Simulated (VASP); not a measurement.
# Bi2Pd (I4/mmm) in VASP: further runs, part 2 of 2

VASP 6.6.1. Earlier steps stand in the parts before.

**3. Electric field gradients, PBEsol**

This run uses another cell than the first one, of 24.46 Å³/atom.

Input file INCAR:

```
ALGO = Normal
EDIFF = 1E-8
ENCUT = 520
GGA = PS
ISIF = 2
ISMEAR = -1
LASPH = True
LCHARG = False
LEFG = True
LREAL = False
LWAVE = False
NBANDS = 27
NELM = 80
PREC = Accurate
SIGMA = 0.08
```

Input file KPOINTS:

```
k-points
0
Gamma
  15 15 15
```

Input file POSCAR:

```
Bi2Pd
1.0
   -1.6810000000      1.6810000000      6.4915000000
    1.6810000000     -1.6810000000      6.4915000000
    1.6810000000      1.6810000000     -6.4915000000
Bi Pd
2 1
Direct
    0.3630000000      0.3630000000      0.0000000000
    0.6370000000      0.6370000000      0.0000000000
    0.0000000000      0.0000000000      0.0000000000
```

Potentials or basis: VASP PAW PBE potentials, release 64 (Bi_d, Pd).

Launch:

```console
> cat potpaw_PBE.64/Bi_d/POTCAR potpaw_PBE.64/Pd/POTCAR > POTCAR
> mpirun -np 1 vasp_std > vasp.out
```

OUTCAR:

```text
EDIFF = 1E-8
   ENCUT = 520
   GGA = PS
   ISIF = 2
   ISMEAR = -1
   LASPH = True
   LREAL = False
   NELM = 80
   PREC = Accurate

 ion  position               nearest neighbor table
   1  0.363  0.363  0.000-   3 2.97   3 2.97   3 2.97   3 2.97   2 3.56   2 3.78   2 3.78   2 3.78
                             2 3.78
   2  0.637  0.637  0.000-   3 2.97   3 2.97   3 2.97   3 2.97   1 3.56   1 3.78   1 3.78   1 3.78
                             1 3.78
   3  0.000  0.000  0.000-   2 2.97   2 2.97   2 2.97   1 2.97   2 2.97   1 2.97   1 2.97   1 2.97

  LATTYP: Found a body centered tetragonal cell.
 ALAT       =     3.3620000000
 C/A-ratio  =     3.8616894706

  Lattice vectors:

 A1 = (  -1.6810000000,   1.6810000000,   6.4915000000)
 A2 = (   1.6810000000,  -1.6810000000,   6.4915000000)
 A3 = (   1.6810000000,   1.6810000000,  -6.4915000000)

Analysis of symmetry for initial positions (statically):
=====================================================================
 Subroutine PRICEL returns:
 Original cell was already a primitive cell.

 Routine SETGRP: Setting up the symmetry group for a
 body centered tetragonal supercell.

 Subroutine GETGRP returns: Found 16 space group operations
 (whereof 16 operations were pure point group operations)
 out of a pool of 16 trial point group operations.

The static configuration has the point symmetry D_4h.

Analysis of symmetry for dynamics (positions and initial velocities):
=====================================================================
 Subroutine PRICEL returns:
 Original cell was already a primitive cell.

 Routine SETGRP: Setting up the symmetry group for a
 body centered tetragonal supercell.

 Subroutine GETGRP returns: Found 16 space group operations
[... 879 lines left out ...]

 [... further k-points ...]

------------------------ aborting loop because EDIFF is reached ----------------------------------------

  FORCE on cell =-STRESS in cart. coord.  units (eV):
  Direction    XX          YY          ZZ          XY          YZ          ZX
  --------------------------------------------------------------------------------------
  -------------------------------------------------------------------------------------
  Total       -0.5143636     -0.5143636     -0.7185864      0.0000000      0.0000000      0.0000000
  in kB      -11.2315662    -11.2315662    -15.6909449      0.0000000      0.0000000      0.0000000
  external PRESSURE =     -12.7180257 kB  Pullay stress =       0.0000000 kB

 VOLUME and BASIS-vectors are now :
 -----------------------------------------------------------------------------
  energy-cutoff  :      520.00
  volume of cell :       73.37
      direct lattice vectors                 reciprocal lattice vectors
    -1.681000000  1.681000000  6.491500000     0.000000000  0.297441999  0.077023800
     1.681000000 -1.681000000  6.491500000     0.297441999  0.000000000  0.077023800
     1.681000000  1.681000000 -6.491500000     0.297441999  0.297441999  0.000000000

 POSITION                                       TOTAL-FORCE (eV/Angst)
 -----------------------------------------------------------------------------------
      0.00000      0.00000      4.71283         0.000000      0.000000      0.116010
      0.00000      0.00000      8.27017         0.000000      0.000000     -0.116010
      0.00000      0.00000      0.00000        -0.000000     -0.000000     -0.000000
 -----------------------------------------------------------------------------------
    total drift:                                0.000000      0.000000     -0.000000

  FREE ENERGIE OF THE ION-ELECTRON SYSTEM (eV)
  ---------------------------------------------------
  free  energy   TOTEN  =       -15.2811977710 eV

  energy  without entropy=      -15.2548214315  energy(sigma->0) =      -15.26800960

 Electric field gradients (V/A^2)
---------------------------------------------------------------------
 ion       V_xx      V_yy      V_zz      V_xy      V_xz      V_yz
---------------------------------------------------------------------
   1     -12.923   -12.923    25.847    -0.001    -0.001    -0.001
   2     -12.923   -12.923    25.847    -0.001    -0.001    -0.001
   3       7.329     7.329   -14.658     0.001     0.000     0.000
---------------------------------------------------------------------

 Electric field gradients after diagonalization (V/A^2)
 (convention: |V_zz| > |V_xx| > |V_yy|)
----------------------------------------------------------------------
 ion       V_xx      V_yy      V_zz     asymmetry (V_yy - V_xx)/ V_zz
----------------------------------------------------------------------
   1     -12.924   -12.923    25.847       0.000
   2     -12.924   -12.923    25.847       0.000
   3       7.330     7.328   -14.658       0.000
----------------------------------------------------------------------

           NMR quadrupolar parameters

 Cq : quadrupolar parameter    Cq=e*Q*V_zz/h
 eta: asymmetry parameters     (V_yy - V_xx)/ V_zz
 Q  : nuclear electric quadrupole moment in mb (millibarn)
----------------------------------------------------------------------
 ion       Cq(MHz)       eta       Q (mb)
----------------------------------------------------------------------
   1       0.062       0.000       1.000
   2       0.062       0.000       1.000
   3      -0.035       0.000       1.000
----------------------------------------------------------------------
```

Wall time 87 min (1 thread of Intel Xeon 8259CL, shared host); peak memory 0.72 GiB.

What came out:

```
Free energy                             : -15.2812 eV
Pressure                                : -1.3 GPa
Largest force                           : 0.116 eV/Å
Band gap on the k mesh                  : zero (bands 20 and 21 overlap by 3.16 eV)
Largest electric field gradient by atom : Bi +25.8; Pd -14.7 V/Å²
```

Forces in eV/Å, atoms in the order of the input:
```
Bi   0.000  0.000  0.116
Bi   0.000  0.000 -0.116
Pd   0.000  0.000  0.000
```

Stress tensor (GPa, compression positive):
```
-1.12  0.00  0.00
 0.00 -1.12  0.00
 0.00  0.00 -1.57
```

Levels at points of the mesh, in eV from the Fermi level:
| k point | band 18 | band 19 | band 20 | band 21 | band 22 | band 23 |
| --- | --- | --- | --- | --- | --- | --- |
| (0.00, 0.00, 0.00) | -2.53 | 1.68 | 2.48 | 2.48 | 3.15 | 3.15 |

Electric field gradients, principal values (V/Å²):
```csv
atom,least,middle,greatest (by size)
1 Bi,-12.923,-12.924,25.847
2 Bi,-12.923,-12.924,25.847
3 Pd,7.328,7.330,-14.658
```

Caveat: without QUAD_EFG the Cq values of the log hold for a quadrupole moment of 1 mb, not for the nuclei; the PAW data sets were made with another functional, which shifts forces and pressure a little; spin-orbit coupling is left out, which moves the levels of the heavy elements.

**4. Electric field gradients, PBEsol (zz strain of +1 %)**

Input file INCAR:

```
SYSTEM = Bi2Pd
PREC = Accurate
ENCUT = 520
EDIFF = 1E-8
ISMEAR = -1
SIGMA = 0.08
LREAL = .FALSE.
LASPH = .TRUE.
NELM = 80
ALGO = Normal
ISIF = 2
LWAVE = .FALSE.
LCHARG = .FALSE.
GGA = PS
LEFG = .TRUE.
NBANDS = 27
```

Input file KPOINTS:

```
Automatic mesh
0
G
  15 15 15
  0 0 0
```

Input file POSCAR:

```
Bi2Pd
1.0
   -1.6810000000      1.6810000000      6.5564150000
    1.6810000000     -1.6810000000      6.5564150000
    1.6810000000      1.6810000000     -6.5564150000
Bi Pd
2 1
Direct
    0.3630000000      0.3630000000      0.0000000000
    0.6370000000      0.6370000000      0.0000000000
    0.0000000000      0.0000000000      0.0000000000
```

Potentials or basis: VASP PAW PBE potentials, release 64 (Bi_d, Pd).

Launch:

```console
> cat potpaw_PBE.64/Bi_d/POTCAR potpaw_PBE.64/Pd/POTCAR > POTCAR
> mpirun -np 1 vasp_std > vasp.out
```

OUTCAR:

```text
SYSTEM = Bi2Pd
   PREC = Accurate
   ENCUT = 520
   EDIFF = 1E-8
   ISMEAR = -1
   LREAL = .FALSE.
   LASPH = .TRUE.
   NELM = 80
   ISIF = 2
   GGA = PS

 ion  position               nearest neighbor table
   1  0.363  0.363  0.000-   3 2.98   3 2.98   3 2.98   3 2.98   2 3.59   2 3.80   2 3.80   2 3.80
                             2 3.80
   2  0.637  0.637  0.000-   3 2.98   3 2.98   3 2.98   3 2.98   1 3.59   1 3.80   1 3.80   1 3.80
                             1 3.80
   3  0.000  0.000  0.000-   1 2.98   2 2.98   2 2.98   2 2.98   1 2.98   1 2.98   2 2.98   1 2.98

  LATTYP: Found a body centered tetragonal cell.
 ALAT       =     3.3620000000
 C/A-ratio  =     3.9003063653

  Lattice vectors:

 A1 = (  -1.6810000000,   1.6810000000,   6.5564150000)
 A2 = (   1.6810000000,  -1.6810000000,   6.5564150000)
 A3 = (   1.6810000000,   1.6810000000,  -6.5564150000)

Analysis of symmetry for initial positions (statically):
=====================================================================
 Subroutine PRICEL returns:
 Original cell was already a primitive cell.

 Routine SETGRP: Setting up the symmetry group for a
 body centered tetragonal supercell.

 Subroutine GETGRP returns: Found 16 space group operations
 (whereof 16 operations were pure point group operations)
 out of a pool of 16 trial point group operations.

The static configuration has the point symmetry D_4h.

Analysis of symmetry for dynamics (positions and initial velocities):
=====================================================================
 Subroutine PRICEL returns:
 Original cell was already a primitive cell.

 Routine SETGRP: Setting up the symmetry group for a
 body centered tetragonal supercell.

 Subroutine GETGRP returns: Found 16 space group operations
 (whereof 16 operations were pure point group operations)
 out of a pool of 16 trial point group operations.

The dynamic configuration has the point symmetry D_4h.

 Subroutine INISYM returns: Found 16 space group operations
 (whereof 16 operations are pure point group operations),
 and found     1 'primitive' translations

----------------------------------------------------------------------------------------

                                     Primitive cell

  volume of cell :      74.1074

  direct lattice vectors                    reciprocal lattice vectors
    -1.681000000  1.681000000  6.556415000     0.000000000  0.297441999  0.076261188
     1.681000000 -1.681000000  6.556415000     0.297441999  0.000000000  0.076261188
     1.681000000  1.681000000 -6.556415000     0.297441999  0.297441999  0.000000000

  length of vectors
     6.974102068  6.974102068  6.974102068     0.307062716  0.307062716  0.420646509

  position of ions in fractional coordinates (direct lattice)
     0.363000000  0.363000000  0.000000000
     0.637000000  0.637000000  0.000000000
     0.000000000  0.000000000  0.000000000

  ion indices of the primitive-cell ions
   primitive index   ion index
                 1           1
                 2           2
                 3           3

[... 84 lines left out ...]
   EMIN   =  10.00;   EMAX   =-10.00  energy-range for DOS
   EFERMI =   0.00;   METHOD = LEGACY
   ISMEAR =    -1;   SIGMA  =   0.08  broadening in eV -4-tet -1-fermi 0-gaus
   EFERMI_NEDOS =   21; number of points for ismear=-14 and -15
   IALGO  =     38    algorithm
   IMIX   =      4    mixing-type and parameters
     AMIX     =   0.40;   BMIX     =  1.00
     AMIX_MAG =   1.60;   BMIX_MAG =  1.00
  volume/ion in A,a.u.               =      24.70       166.70
  Fermi-wavevector in a.u.,A,eV,Ry     =   1.332931  2.518874 24.173526  1.776704
  Thomas-Fermi vector in A             =   2.461828
   LORBIT       =      0    0 simple, 1 ext, 2 COOP (PROOUT), +10 PAW based schemes
   GGA     = PS    functional components
   LHFCALC =     F    Hartree Fock is set to
   AEXX    =    0.0000 exact exchange contribution
   IVDW    =     0    specifies the selected vdW correction
   LEPSILON=     F    determine dielectric tensor
   LRPA    =     F    only Hartree local field effects (RPA)
 non-spin polarized calculation
  energy-cutoff  :      520.00
  volume of cell :       74.11
 maximum number of plane-waves:      2020
 NGX is ok and might be reduce to    54
   NGX = 25   NGY = 25   NGZ = 25

 number of electron      40.0000004 magnetization

 Free energy of the ion-electron system (eV)
  ---------------------------------------------------
  ext. energy  EPLUGINS =         0.00000000
  ---------------------------------------------------
  free energy    TOTEN  =       -15.27216134 eV

  energy without entropy =      -15.24552447  energy(sigma->0) =      -15.25884290

 E-fermi :   8.8317     XC(G=0): -11.1814

 val. band max:        8.8289039312   @ k =  -0.4000   0.4000   0.0000
 cond. band min:       8.8392304160   @ k =  -0.4667   0.3333  -0.0000
 fundamental gap:      0.0103264849
 Fermi energy:         8.8316709701

 k-point     1 :       0.0000    0.0000    0.0000
  band No.  band energies     occupation
      1     -14.3454      2.00000
      2     -14.3368      2.00000
      3     -14.2591      2.00000
      4     -14.2090      2.00000
      5     -14.1482      2.00000
      6     -14.1482      2.00000
[... 709 lines left out ...]
     26      17.5711      0.00000
     27      17.8714      0.00000

 [... further k-points ...]

------------------------ aborting loop because EDIFF is reached ----------------------------------------

  FORCE on cell =-STRESS in cart. coord.  units (eV):
  Direction    XX          YY          ZZ          XY          YZ          ZX
  --------------------------------------------------------------------------------------
  -------------------------------------------------------------------------------------
  Total       -0.8295784     -0.8295784     -1.1839666      0.0000000     -0.0000000      0.0000000
  in kB      -17.9351978    -17.9351978    -25.5969466      0.0000000     -0.0000000      0.0000000
  external PRESSURE =     -20.4891141 kB  Pullay stress =       0.0000000 kB

 VOLUME and BASIS-vectors are now :
 -----------------------------------------------------------------------------
  energy-cutoff  :      520.00
  volume of cell :       74.11
      direct lattice vectors                 reciprocal lattice vectors
    -1.681000000  1.681000000  6.556415000     0.000000000  0.297441999  0.076261188
     1.681000000 -1.681000000  6.556415000     0.297441999  0.000000000  0.076261188
     1.681000000  1.681000000 -6.556415000     0.297441999  0.297441999  0.000000000

 POSITION                                       TOTAL-FORCE (eV/Angst)
 -----------------------------------------------------------------------------------
      0.00000      0.00000      4.75996         0.000000      0.000000      0.185196
      0.00000      0.00000      8.35287        -0.000000     -0.000000     -0.185196
      0.00000      0.00000      0.00000         0.000000      0.000000      0.000000
 -----------------------------------------------------------------------------------
    total drift:                                0.000000      0.000000     -0.000000

  FREE ENERGIE OF THE ION-ELECTRON SYSTEM (eV)
  ---------------------------------------------------
  free  energy   TOTEN  =       -15.2721613364 eV

  energy  without entropy=      -15.2455244655  energy(sigma->0) =      -15.25884290

 Electric field gradients (V/A^2)
---------------------------------------------------------------------
 ion       V_xx      V_yy      V_zz      V_xy      V_xz      V_yz
---------------------------------------------------------------------
   1     -13.771   -13.771    27.542    -0.001    -0.001    -0.001
   2     -13.771   -13.771    27.542    -0.001    -0.001    -0.001
   3       6.696     6.696   -13.393     0.001     0.000     0.000
---------------------------------------------------------------------

 Electric field gradients after diagonalization (V/A^2)
 (convention: |V_zz| > |V_xx| > |V_yy|)
----------------------------------------------------------------------
 ion       V_xx      V_yy      V_zz     asymmetry (V_yy - V_xx)/ V_zz
----------------------------------------------------------------------
   1     -13.772   -13.770    27.542       0.000
   2     -13.772   -13.770    27.542       0.000
   3       6.697     6.696   -13.393       0.000
----------------------------------------------------------------------

           NMR quadrupolar parameters

 Cq : quadrupolar parameter    Cq=e*Q*V_zz/h
 eta: asymmetry parameters     (V_yy - V_xx)/ V_zz
 Q  : nuclear electric quadrupole moment in mb (millibarn)
----------------------------------------------------------------------
 ion       Cq(MHz)       eta       Q (mb)
----------------------------------------------------------------------
   1       0.067       0.000       1.000
   2       0.067       0.000       1.000
   3      -0.032       0.000       1.000
----------------------------------------------------------------------
```

OSZICAR:

```text
N       E                     dE             d eps       ncg     rms          rms(c)
DAV:   1     0.417673485625E+03    0.41767E+03   -0.20600E+04 15571   0.181E+03
DAV:   2     0.222750709210E+02   -0.39540E+03   -0.38624E+03 15688   0.480E+02
DAV:   3    -0.141880599335E+02   -0.36463E+02   -0.35908E+02 18502   0.156E+02
DAV:   4    -0.154407907613E+02   -0.12527E+01   -0.12500E+01 18259   0.298E+01
DAV:   5    -0.154985483212E+02   -0.57758E-01   -0.57753E-01 21290   0.594E+00    0.429E+00
DAV:   6    -0.153155735757E+02    0.18297E+00   -0.28651E-01 17759   0.426E+00    0.217E+00
DAV:   7    -0.152782503104E+02    0.37323E-01   -0.13132E-01 18391   0.273E+00    0.767E-01
DAV:   8    -0.152731115981E+02    0.51387E-02   -0.44013E-02 16508   0.135E+00    0.378E-01
DAV:   9    -0.152722177656E+02    0.89383E-03   -0.51453E-03 20214   0.623E-01    0.687E-02
DAV:  10    -0.152721620726E+02    0.55693E-04   -0.44174E-04 16956   0.160E-01    0.298E-02
DAV:  11    -0.152721625414E+02   -0.46885E-06   -0.66608E-05 20992   0.591E-02    0.523E-03
DAV:  12    -0.152721619447E+02    0.59669E-06   -0.42221E-06 19868   0.165E-02    0.262E-03
DAV:  13    -0.152721614701E+02    0.47468E-06   -0.28636E-07 19350   0.358E-03    0.547E-04
DAV:  14    -0.152721613593E+02    0.11078E-06   -0.11585E-08 10309   0.921E-04    0.227E-04
DAV:  15    -0.152721613372E+02    0.22102E-07   -0.34914E-09  8949   0.702E-04    0.220E-05
DAV:  16    -0.152721613364E+02    0.79672E-09   -0.72078E-10  8730   0.240E-04
   1 F= -.15272161E+02 E0= -.15258843E+02  d E =-.266369E-01
```

Run time: 30 min. Hardware: 1 thread of Intel Xeon Platinum 8259CL at 2.50GHz (Skylake/Cascade Lake), shared host; peak memory 0.76 GiB.

What came out:

| Quantity | Value |
| --- | --- |
| Free energy | -15.2722 eV |
| Pressure | -2.0 GPa |
| Largest force | 0.185 eV/Å |
| Band gap on the k mesh | zero (bands 20 and 21 overlap by 3.18 eV) |
| Largest electric field gradient by atom | Bi +27.5; Pd -13.4 V/Å² |

Forces in eV/Å, atoms in the order of the input:
```
Bi   0.000  0.000  0.185
Bi   0.000  0.000 -0.185
Pd   0.000  0.000  0.000
```

Stress tensor (GPa, compression positive):
```
-1.79  0.00  0.00
 0.00 -1.79  0.00
 0.00  0.00 -2.56
```

Levels at points of the mesh, in eV from the Fermi level:
```csv
k point,band 18,band 19,band 20,band 21,band 22,band 23
"(0.00, 0.00, 0.00)",-2.47,1.55,2.53,2.53,3.18,3.18
```

Electric field gradients, principal values (V/Å²):
```
atom    least   middle  greatest (by size)
1 Bi  -13.770  -13.772              27.542
2 Bi  -13.770  -13.772              27.542
3 Pd    6.696    6.697             -13.393
```

Caveat: the cell differs from its parent crystal (zz strain of +1 %); without QUAD_EFG the Cq values of the log hold for a quadrupole moment of 1 mb, not for the nuclei; the PAW data sets were made with another functional, which shifts forces and pressure a little; spin-orbit coupling is left out, which moves the levels of the heavy elements.

**5. The runs side by side**

| cell | gap on the mesh (eV) | pressure (GPa) | largest force (eV/Å) |
| --- | --- | --- | --- |
| a = 6.772 Å, angles 151.9, 151.9, 40.2°, 3 atoms | none | 4.8 | 0.28 |
| a = 6.913 Å, angles 151.9, 151.9, 40.2°, 3 atoms | none | -1.3 | 0.12 |
| a = 6.974 Å, angles 152.1, 152.1, 39.9°, 3 atoms | none | -2.0 | 0.19 |

Alike in all rows: task electric field gradients; level PBEsol; potentials or basis VASP PAW PBE potentials, release 64 (Bi_d, Pd); no spin polarisation; k mesh 15 × 15 × 15; cutoff (eV) 520; smearing fermi-dirac 0.08 eV.

Caveats: the PAW data sets were made with another functional, which shifts forces and pressure a little; spin-orbit coupling is left out, which moves the levels of the heavy elements; the cell stands under pressure (at least some runs).

Total energies depend on the potentials used, so only differences within one code and one set of settings carry meaning.
